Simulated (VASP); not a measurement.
# K3Li (Fm-3m) in VASP: single point with PBEsol+D4

Aim: the single point of K3Li with PBEsol+D4.

All numbers are computed with VASP 6.6.1; they aren't measurements. Logs are shortened: lines on timing, memory, paths and dates and some standing lists are left out, and cuts for length are marked.

## (1) The cell of the first run

Symmetry: Fm-3m, No. 225, cubic system. Conventional cell: a = 9.693 Å, b = 9.693 Å, c = 9.693 Å, α = 90.00°, β = 90.00°, γ = 90.00°. Within 5.5 Å of K (site symmetry -43m) lie 10 K at 4.20 to 4.85 Å and 4 Li at 4.20 Å. Within 5.5 Å of K (site symmetry m-3m) lie 8 K at 4.20 Å and 6 Li at 4.85 Å. Li (site symmetry m-3m) has 14 K at 4.20 to 4.85 Å within 5.5 Å.

## (2) Single point, PBEsol+D4

File INCAR:

```
  ALGO = Normal
  EDIFF = 1E-6
  ENCUT = 520
  GGA = PS
  ISIF = 2
  ISMEAR = -1
  IVDW = 13
  LASPH = T
  LCHARG = F
  LREAL = F
  LWAVE = F
  NBANDS = 23
  NELM = 100
  PREC = Accurate
  SIGMA = 0.15
```

File KPOINTS:

```
k-points
0
Gamma
  4 4 4
```

File POSCAR:

```
K3Li
1.0
    0.0000000000      4.8464850000      4.8464850000
    4.8464850000      0.0000000000      4.8464850000
    4.8464850000      4.8464850000      0.0000000000
K Li
3 1
Direct
    0.2500000000      0.2500000000      0.2500000000
    0.7500000000      0.7500000000      0.7500000000
    0.5000000000      0.5000000000      0.5000000000
    0.0000000000      0.0000000000      0.0000000000
```

Potentials or basis: VASP PAW PBE potentials, release 64 (K_sv, Li_sv).

The run is started by

```
$ cat potpaw_PBE.64/K_sv/POTCAR potpaw_PBE.64/Li_sv/POTCAR > POTCAR
$ mpirun -np 1 vasp_std > vasp.out
```

OUTCAR:

```text
EDIFF = 1E-6
   ENCUT = 520
   GGA = PS
   ISIF = 2
   ISMEAR = -1
   IVDW = 13
   LASPH = T
   LREAL = F
   NELM = 100
   PREC = Accurate

 ion  position               nearest neighbor table
   1  0.250  0.250  0.250-
   2  0.750  0.750  0.750-
   3  0.500  0.500  0.500-
   4  0.000  0.000  0.000-

  LATTYP: Found a face centered cubic cell.
 ALAT       =     9.6929700000

  Lattice vectors:

 A1 = (   0.0000000000,   4.8464850000,   4.8464850000)
 A2 = (   4.8464850000,   0.0000000000,   4.8464850000)
 A3 = (   4.8464850000,   4.8464850000,   0.0000000000)

Analysis of symmetry for initial positions (statically):
=====================================================================
 Subroutine PRICEL returns:
 Original cell was already a primitive cell.

 Routine SETGRP: Setting up the symmetry group for a
 face centered cubic supercell.

 Subroutine GETGRP returns: Found 48 space group operations
 (whereof 48 operations were pure point group operations)
 out of a pool of 48 trial point group operations.

The static configuration has the point symmetry O_h .

Analysis of symmetry for dynamics (positions and initial velocities):
=====================================================================
 Subroutine PRICEL returns:
 Original cell was already a primitive cell.

 Routine SETGRP: Setting up the symmetry group for a
 face centered cubic supercell.

 Subroutine GETGRP returns: Found 48 space group operations
 (whereof 48 operations were pure point group operations)
 out of a pool of 48 trial point group operations.

The dynamic configuration has the point symmetry O_h .

 Subroutine INISYM returns: Found 48 space group operations
 (whereof 48 operations are pure point group operations),
 and found     1 'primitive' translations

----------------------------------------------------------------------------------------

                                     Primitive cell

  volume of cell :     227.6725

  direct lattice vectors                    reciprocal lattice vectors
     0.000000000  4.846485000  4.846485000    -0.103167553  0.103167553  0.103167553
     4.846485000  0.000000000  4.846485000     0.103167553 -0.103167553  0.103167553
     4.846485000  4.846485000  0.000000000     0.103167553  0.103167553 -0.103167553

  length of vectors
     6.853964817  6.853964817  6.853964817     0.178691444  0.178691444  0.178691444

  position of ions in fractional coordinates (direct lattice)
     0.250000000  0.250000000  0.250000000
[... 64 lines left out ...]
   NELM   =    100;   NELMIN=  2; NELMDL= -5     # of ELM steps
   EDIFF  = 0.1E-05   stopping-criterion for ELM
   LREAL  =      F    real-space projection
   EDIFFG = 0.1E-04   stopping-criterion for IOM
   NSW    =      0    number of steps for IOM
   IBRION =     -1    ionic relax: 0-MD 1-quasi-New 2-CG
   NFREE  =      0    steps in history (QN), initial steepest desc. (CG)
   ISIF   =      2    stress and relaxation
   ISYM   =      2    0-nonsym 1-usesym 2-fastsym
   POTIM  = 0.5000    time-step for ionic-motion
   TEBEG  =    0.0;   TEEND  =   0.0 temperature during run
   PSTRESS=    0.0 pullay stress
   NELECT =      30.0000    total number of electrons
   NUPDOWN=      -1.0000    fix difference up-down
   EMIN   =  10.00;   EMAX   =-10.00  energy-range for DOS
   EFERMI =   0.00;   METHOD = LEGACY
   ISMEAR =    -1;   SIGMA  =   0.15  broadening in eV -4-tet -1-fermi 0-gaus
   EFERMI_NEDOS =   21; number of points for ismear=-14 and -15
   IALGO  =     38    algorithm
   IMIX   =      4    mixing-type and parameters
     AMIX     =   0.40;   BMIX     =  1.00
     AMIX_MAG =   1.60;   BMIX_MAG =  1.00
  volume/ion in A,a.u.               =      56.92       384.10
  Fermi-wavevector in a.u.,A,eV,Ry     =   0.833064  1.574263  9.442384  0.693996
  Thomas-Fermi vector in A             =   1.946225
   LORBIT       =      0    0 simple, 1 ext, 2 COOP (PROOUT), +10 PAW based schemes
   GGA     = PS    functional components
   LHFCALC =     F    Hartree Fock is set to
   AEXX    =    0.0000 exact exchange contribution
   IVDW    =    13    specifies the selected vdW correction
   LEPSILON=     F    determine dielectric tensor
   LRPA    =     F    only Hartree local field effects (RPA)
 non-spin polarized calculation
  energy-cutoff  :      520.00
  volume of cell :      227.67
 maximum number of plane-waves:      6183
 NGX is ok and might be reduce to    54
   NGX = 25   NGY = 25   NGZ = 25

 number of electron      29.9999995 magnetization

 Free energy of the ion-electron system (eV)
  ---------------------------------------------------
  ext. energy  EPLUGINS =         0.00000000
  ---------------------------------------------------
  free energy    TOTEN  =        -5.07520663 eV

  energy without entropy =       -4.85945419  energy(sigma->0) =       -4.96733041

 E-fermi :  -0.0382     XC(G=0):  -6.0161

 val. band max:       -0.1404988500   @ k =  -0.2500   0.2500   0.0000
 cond. band min:       0.0384337967   @ k =  -0.2500   0.2500   0.0000
 fundamental gap:      0.1789326467
 Fermi energy:        -0.0382042133

 k-point     1 :       0.0000    0.0000    0.0000
  band No.  band energies     occupation
      1     -47.2469      2.00000
      2     -32.0117      2.00000
      3     -31.7778      2.00000
      4     -31.7756      2.00000
      5     -15.5686      2.00000
      6     -15.5686      2.00000
[... 197 lines left out ...]
     22       3.5893      0.00000
     23       3.7229      0.00000

------------------------ aborting loop because EDIFF is reached ----------------------------------------

  DFT-D4 for vdW energy calculation

  Edisp (eV):   -0.06836

  FORCE on cell =-STRESS in cart. coord.  units (eV):
  Direction    XX          YY          ZZ          XY          YZ          ZX
  --------------------------------------------------------------------------------------
  -------------------------------------------------------------------------------------
  Total      -0.14010    -0.14010    -0.14010    -0.00000    -0.00000    -0.00000
  in kB      -0.98588    -0.98588    -0.98588    -0.00000    -0.00000    -0.00000
  external pressure =       -0.99 kB  Pullay stress =        0.00 kB

 VOLUME and BASIS-vectors are now :
 -----------------------------------------------------------------------------
  energy-cutoff  :      520.00
  volume of cell :      227.67
      direct lattice vectors                 reciprocal lattice vectors
     0.000000000  4.846485000  4.846485000    -0.103167553  0.103167553  0.103167553
     4.846485000  0.000000000  4.846485000     0.103167553 -0.103167553  0.103167553
     4.846485000  4.846485000  0.000000000     0.103167553  0.103167553 -0.103167553

 POSITION                                       TOTAL-FORCE (eV/Angst)
 -----------------------------------------------------------------------------------
      2.42324      2.42324      2.42324        -0.000000     -0.000000     -0.000000
      7.26973      7.26973      7.26973         0.000000      0.000000      0.000000
      4.84649      4.84649      4.84649        -0.000000     -0.000000      0.000000
      0.00000      0.00000      0.00000        -0.000000     -0.000000      0.000000
 -----------------------------------------------------------------------------------
    total drift:                                0.000000      0.000000      0.000000

  FREE ENERGIE OF THE ION-ELECTRON SYSTEM (eV)
  ---------------------------------------------------
  free  energy   TOTEN  =        -5.1435666221 eV

  energy  without entropy=       -4.9278141753  energy(sigma->0) =       -5.03569040
```

stdout:

```text
POSCAR found type information on POSCAR K Li
 POSCAR found :  2 types and       4 ions
 scaLAPACK will be used
 -----------------------------------------------------------------------------
|                                                                             |
|                                                                             |
|     You enforced a specific xc type in the INCAR file but a different       |
|     I HOPE YOU KNOW WHAT YOU ARE DOING!                                     |
|                                                                             |
 -----------------------------------------------------------------------------

 LDA part: xc-table for (Slater+PW92), standard interpolation
 POSCAR, INCAR and KPOINTS ok, starting setup
 FFT: planning ... GRIDC
 FFT: planning ... GRID_SOFT
 FFT: planning ... GRID
 WAVECAR not read
 entering main loop
```

Run time: 44 s. Hardware: 1 thread of AMD EPYC 7R43 (Zen 3), shared host; peak memory 0.34 GiB.

Results:

| Quantity | Value |
| --- | --- |
| Free energy | -5.1436 eV |
| Band gap on the k mesh | zero (bands 15 and 16 overlap by 1.58 eV) |
| Dispersion energy per atom | -0.017 eV |

Caveat: the cutoff is under 1.25 times the usual one of these potentials, so pressure, stress and relaxed cells hold a basis-set (Pulay) error; the PAW data sets were made with another functional, which shifts forces and pressure a little.

The gap in the log of VASP goes by the Fermi energy; the results here count the filled bands.